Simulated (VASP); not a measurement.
# GaIr (Pm-3m) in VASP: single point with PBEsol

Aim: the single point of GaIr with PBEsol.

Program: VASP 6.6.1. These are calculated values, not measurements. Logs are shortened: lines on timing, memory, paths and dates and some standing lists are left out, and cuts for length are marked.

## (1) The structure

Symmetry: Pm-3m, No. 221, cubic system. The conventional cell has a = 3.004 Å, b = 3.004 Å, c = 3.004 Å, α = 90.00°, β = 90.00°, γ = 90.00°. Ga (site symmetry m-3m) is surrounded by 8 Ir at 2.60 Å. Around Ir (site symmetry m-3m) lie 8 Ga at 2.60 Å.

## (2) Single point, PBEsol

INCAR

```
PREC = Accurate
ENCUT = 520
EDIFF = 1E-6
ISMEAR = 0
SIGMA = 0.15
LREAL = F
LASPH = T
NELM = 100
ALGO = Normal
ISIF = 2
LWAVE = F
LCHARG = T
GGA = PS
LELF = T
LVHAR = T
NBANDS = 18
```

KPOINTS

```
Automatic mesh
0
Gamma
  16 16 16
```

POSCAR

```
GaIr
1.0
    3.0040000000      0.0000000000      0.0000000000
    0.0000000000      3.0040000000      0.0000000000
    0.0000000000      0.0000000000      3.0040000000
Ga Ir
1 1
Direct
    0.0000000000      0.0000000000      0.0000000000
    0.5000000000      0.5000000000      0.5000000000
```

Potentials or basis: VASP PAW PBE potentials, release 64 (Ga_d, Ir).

On the command line:

```bash
cat potpaw_PBE.64/Ga_d/POTCAR potpaw_PBE.64/Ir/POTCAR > POTCAR
mpirun -np 1 vasp_std > vasp.out
```

OUTCAR:

```text
PREC = Accurate
   ENCUT = 520
   EDIFF = 1E-6
   ISMEAR = 0
   LREAL = F
   LASPH = T
   NELM = 100
   ISIF = 2
   GGA = PS

 ion  position               nearest neighbor table
   1  0.000  0.000  0.000-   2 2.60   2 2.60   2 2.60   2 2.60   2 2.60   2 2.60   2 2.60   2 2.60

   2  0.500  0.500  0.500-   1 2.60   1 2.60   1 2.60   1 2.60   1 2.60   1 2.60   1 2.60   1 2.60

  LATTYP: Found a simple cubic cell.
 ALAT       =     3.0040000000

  Lattice vectors:

 A1 = (   3.0040000000,   0.0000000000,   0.0000000000)
 A2 = (   0.0000000000,   3.0040000000,   0.0000000000)
 A3 = (   0.0000000000,   0.0000000000,   3.0040000000)

Analysis of symmetry for initial positions (statically):
=====================================================================
 Subroutine PRICEL returns:
 Original cell was already a primitive cell.

 Routine SETGRP: Setting up the symmetry group for a
 simple cubic supercell.

 Subroutine GETGRP returns: Found 48 space group operations
 (whereof 48 operations were pure point group operations)
 out of a pool of 48 trial point group operations.

The static configuration has the point symmetry O_h .

Analysis of symmetry for dynamics (positions and initial velocities):
=====================================================================
 Subroutine PRICEL returns:
 Original cell was already a primitive cell.

 Routine SETGRP: Setting up the symmetry group for a
 simple cubic supercell.

 Subroutine GETGRP returns: Found 48 space group operations
 (whereof 48 operations were pure point group operations)
 out of a pool of 48 trial point group operations.

The dynamic configuration has the point symmetry O_h .

 Subroutine INISYM returns: Found 48 space group operations
 (whereof 48 operations are pure point group operations),
 and found     1 'primitive' translations

----------------------------------------------------------------------------------------

                                     Primitive cell

  volume of cell :      27.1081

  direct lattice vectors                    reciprocal lattice vectors
     3.004000000  0.000000000  0.000000000     0.332889481  0.000000000  0.000000000
     0.000000000  3.004000000  0.000000000     0.000000000  0.332889481  0.000000000
     0.000000000  0.000000000  3.004000000     0.000000000  0.000000000  0.332889481

  length of vectors
     3.004000000  3.004000000  3.004000000     0.332889481  0.332889481  0.332889481

  position of ions in fractional coordinates (direct lattice)
     0.000000000  0.000000000  0.000000000
     0.500000000  0.500000000  0.500000000

  ion indices of the primitive-cell ions
   primitive index   ion index
                 1           1
                 2           2

----------------------------------------------------------------------------------------

 KPOINTS: Automatic mesh

Automatic generation of k-mesh.
 Grid dimensions read from file:
 generate k-points for:   16   16   16

 Generating k-lattice:

  Cartesian coordinates                     Fractional coordinates (reciprocal lattice)
     0.020805593  0.000000000  0.000000000     0.062500000  0.000000000  0.000000000
     0.000000000  0.020805593  0.000000000     0.000000000  0.062500000  0.000000000
     0.000000000  0.000000000  0.020805593     0.000000000  0.000000000  0.062500000

  Length of vectors
     0.020805593  0.020805593  0.020805593

  Shift w.r.t. Gamma in fractional coordinates (k-lattice)
     0.000000000  0.000000000  0.000000000

 Subroutine IBZKPT returns following result:
 ===========================================

 Found    165 irreducible k-points:

 Following reciprocal coordinates:
            Coordinates               Weight
  0.000000  0.000000  0.000000      1.000000
  0.062500  0.000000  0.000000      6.000000
  0.125000  0.000000  0.000000      6.000000
  0.187500  0.000000  0.000000      6.000000
  0.250000  0.000000  0.000000      6.000000
  0.312500  0.000000  0.000000      6.000000
[... 16 lines left out ...]
  0.437500  0.125000  0.000000     24.000000
  0.500000  0.125000  0.000000     12.000000
 [... further k-points ...]
   k-points           NKPTS =    165   k-points in BZ     NKDIM =    165   number of bands    NBANDS=     18
   number of dos      NEDOS =    301   number of ions     NIONS =      2
   total plane-waves  NPLWV =  13824
   dimension x,y,z NGX =    24 NGY =   24 NGZ =   24
   dimension x,y,z NGXF=    48 NGYF=   48 NGZF=   48
   ions per type =               1   1
   NGX,Y,Z   is equivalent  to a cutoff of  13.28, 13.28, 13.28 a.u.
   NGXF,Y,Z  is equivalent  to a cutoff of  26.56, 26.56, 26.56 a.u.
 SYSTEM =  unknown system
   PREC   = accura    normal or accurate (medium, high low for compatibility)
   ISTART =      0    job   : 0-new  1-cont  2-samecut
   ICHARG =      2    charge: 1-file 2-atom 10-const
   ISPIN  =      1    spin polarized calculation?
   LNONCOLLINEAR =      F non collinear calculations
   LSORBIT =      F    spin-orbit coupling
   LASPH  =      T    aspherical Exc in radial PAW
   ENCUT  =  520.0 eV  38.22 Ry    6.18 a.u.   5.59  5.59  5.59*2*pi/ulx,y,z
   NELM   =    100;   NELMIN=  2; NELMDL= -5     # of ELM steps
   EDIFF  = 0.1E-05   stopping-criterion for ELM
   LREAL  =      F    real-space projection
   EDIFFG = 0.1E-04   stopping-criterion for IOM
   NSW    =      0    number of steps for IOM
   IBRION =     -1    ionic relax: 0-MD 1-quasi-New 2-CG
   NFREE  =      0    steps in history (QN), initial steepest desc. (CG)
   ISIF   =      2    stress and relaxation
   ISYM   =      2    0-nonsym 1-usesym 2-fastsym
   POTIM  = 0.5000    time-step for ionic-motion
   TEBEG  =    0.0;   TEEND  =   0.0 temperature during run
   PSTRESS=    0.0 pullay stress
   NELECT =      22.0000    total number of electrons
   NUPDOWN=      -1.0000    fix difference up-down
   EMIN   =  10.00;   EMAX   =-10.00  energy-range for DOS
   EFERMI =   0.00;   METHOD = LEGACY
   ISMEAR =     0;   SIGMA  =   0.15  broadening in eV -4-tet -1-fermi 0-gaus
   EFERMI_NEDOS =   21; number of points for ismear=-14 and -15
   IALGO  =     38    algorithm
   IMIX   =      4    mixing-type and parameters
     AMIX     =   0.40;   BMIX     =  1.00
     AMIX_MAG =   1.60;   BMIX_MAG =  1.00
  volume/ion in A,a.u.               =      13.55        91.47
  Fermi-wavevector in a.u.,A,eV,Ry     =   1.527035  2.885679 31.726574  2.331837
  Thomas-Fermi vector in A             =   2.634987
   LORBIT       =      0    0 simple, 1 ext, 2 COOP (PROOUT), +10 PAW based schemes
   GGA     = PS    functional components
   LHFCALC =     F    Hartree Fock is set to
   AEXX    =    0.0000 exact exchange contribution
   IVDW    =     0    specifies the selected vdW correction
   LEPSILON=     F    determine dielectric tensor
   LRPA    =     F    only Hartree local field effects (RPA)
 non-spin polarized calculation
 Gauss-broadening in eV      SIGMA  =   0.15
  energy-cutoff  :      520.00
  volume of cell :       27.11
 maximum number of plane-waves:       743
 NGX is ok and might be reduce to    24
   NGX = 11   NGY = 11   NGZ = 11

 number of electron      22.0000007 magnetization

 Free energy of the ion-electron system (eV)
  ---------------------------------------------------
  ext. energy  EPLUGINS =         0.00000000
  ---------------------------------------------------
  free energy    TOTEN  =       -13.98566607 eV

  energy without entropy =      -13.97822986  energy(sigma->0) =      -13.98194797

 E-fermi :  10.0701     XC(G=0): -13.6564

 val. band max:       10.0650211915   @ k =   0.5000   0.3750   0.0000
 cond. band min:      10.1152271997   @ k =   0.5000   0.3750   0.0625
 fundamental gap:      0.0502060082
 Fermi energy:        10.0700749844

 k-point     1 :       0.0000    0.0000    0.0000
  band No.  band energies     occupation
      1      -5.5722      2.00000
      2      -5.5722      2.00000
      3      -5.3025      2.00000
      4      -5.3025      2.00000
      5      -5.3025      2.00000
      6      -3.0607      2.00000
[... 10 lines left out ...]
     17      22.6658      0.00000
     18      28.2212      0.00000

 k-point     2 :       0.0625    0.0000    0.0000
  band No.  band energies     occupation
      1      -5.5695      2.00000
      2      -5.5624      2.00000
      3      -5.3045      2.00000
      4      -5.3045      2.00000
      5      -5.3012      2.00000
      6      -2.9814      2.00000
[... 10 lines left out ...]
     17      22.9378      0.00000
     18      28.2764      0.00000

 k-point     3 :       0.1250    0.0000    0.0000
  band No.  band energies     occupation
      1      -5.5616      2.00000
      2      -5.5347      2.00000
      3      -5.3101      2.00000
      4      -5.3101      2.00000
      5      -5.2976      2.00000
      6      -2.7455      2.00000
[... 10 lines left out ...]
     17      23.8783      0.00000
     18      28.3068      0.00000

 k-point     4 :       0.1875    0.0000    0.0000
  band No.  band energies     occupation
      1      -5.5498      2.00000
      2      -5.4937      2.00000
      3      -5.3185      2.00000
      4      -5.3185      2.00000
      5      -5.2922      2.00000
      6      -2.3580      2.00000
[... 375 lines left out ...]
      4      -5.3410      2.00000
      5      -5.2919      2.00000
      6      -0.1271      2.00000
[... 10 lines left out ...]
     17      23.4063      0.00000
     18      24.1731      0.00000

 k-point    23 :       0.4375    0.1250    0.0000
  band No.  band energies     occupation
      1      -5.4836      2.00000
      2      -5.3888      2.00000
      3      -5.3608      2.00000
      4      -5.3152      2.00000
      5      -5.2914      2.00000
      6       0.7151      2.00000
[... 10 lines left out ...]
     17      22.9390      0.00000
     18      23.6742      0.00000

 k-point    24 :       0.5000    0.1250    0.0000
  band No.  band energies     occupation
      1      -5.4812      2.00000
      2      -5.3916      2.00000
      3      -5.3627      2.00000
      4      -5.3062      2.00000
      5      -5.2912      2.00000
      6       1.5656      2.00000
[... 10 lines left out ...]
     17      22.2120      0.00000
     18      23.8216      0.00000

 [... further k-points ...]

------------------------ aborting loop because EDIFF is reached ----------------------------------------

  FORCE on cell =-STRESS in cart. coord.  units (eV):
  Direction    XX          YY          ZZ          XY          YZ          ZX
  --------------------------------------------------------------------------------------
  -------------------------------------------------------------------------------------
  Total        0.7822555      0.7822555      0.7822555      0.0000000      0.0000000     -0.0000000
  in kB       46.2337821     46.2337821     46.2337821      0.0000000      0.0000000     -0.0000000
  external PRESSURE =      46.2337821 kB  Pullay stress =       0.0000000 kB

 VOLUME and BASIS-vectors are now :
 -----------------------------------------------------------------------------
  energy-cutoff  :      520.00
  volume of cell :       27.11
      direct lattice vectors                 reciprocal lattice vectors
     3.004000000  0.000000000  0.000000000     0.332889481  0.000000000  0.000000000
     0.000000000  3.004000000  0.000000000     0.000000000  0.332889481  0.000000000
     0.000000000  0.000000000  3.004000000     0.000000000  0.000000000  0.332889481

 POSITION                                       TOTAL-FORCE (eV/Angst)
 -----------------------------------------------------------------------------------
      0.00000      0.00000      0.00000         0.000000      0.000000      0.000000
      1.50200      1.50200      1.50200         0.000000      0.000000      0.000000
 -----------------------------------------------------------------------------------
    total drift:                                0.000000      0.000000     -0.000000

  FREE ENERGIE OF THE ION-ELECTRON SYSTEM (eV)
  ---------------------------------------------------
  free  energy   TOTEN  =       -13.9856660701 eV

  energy  without entropy=      -13.9782298616  energy(sigma->0) =      -13.98194797
```

Run time: 25 s. Hardware: 1 thread of Intel Xeon Platinum 8488C (Sapphire Rapids), shared host; peak memory 0.2 GiB.

What came out:

* Free energy: -13.9857 eV
* Pressure: 4.6 GPa
* Band gap on the k mesh: none (metal or under the smearing width)

Caveat: the PAW data sets were made with another functional, which shifts forces and pressure a little. Spin-orbit coupling is left out, which matters for the levels of Ir.
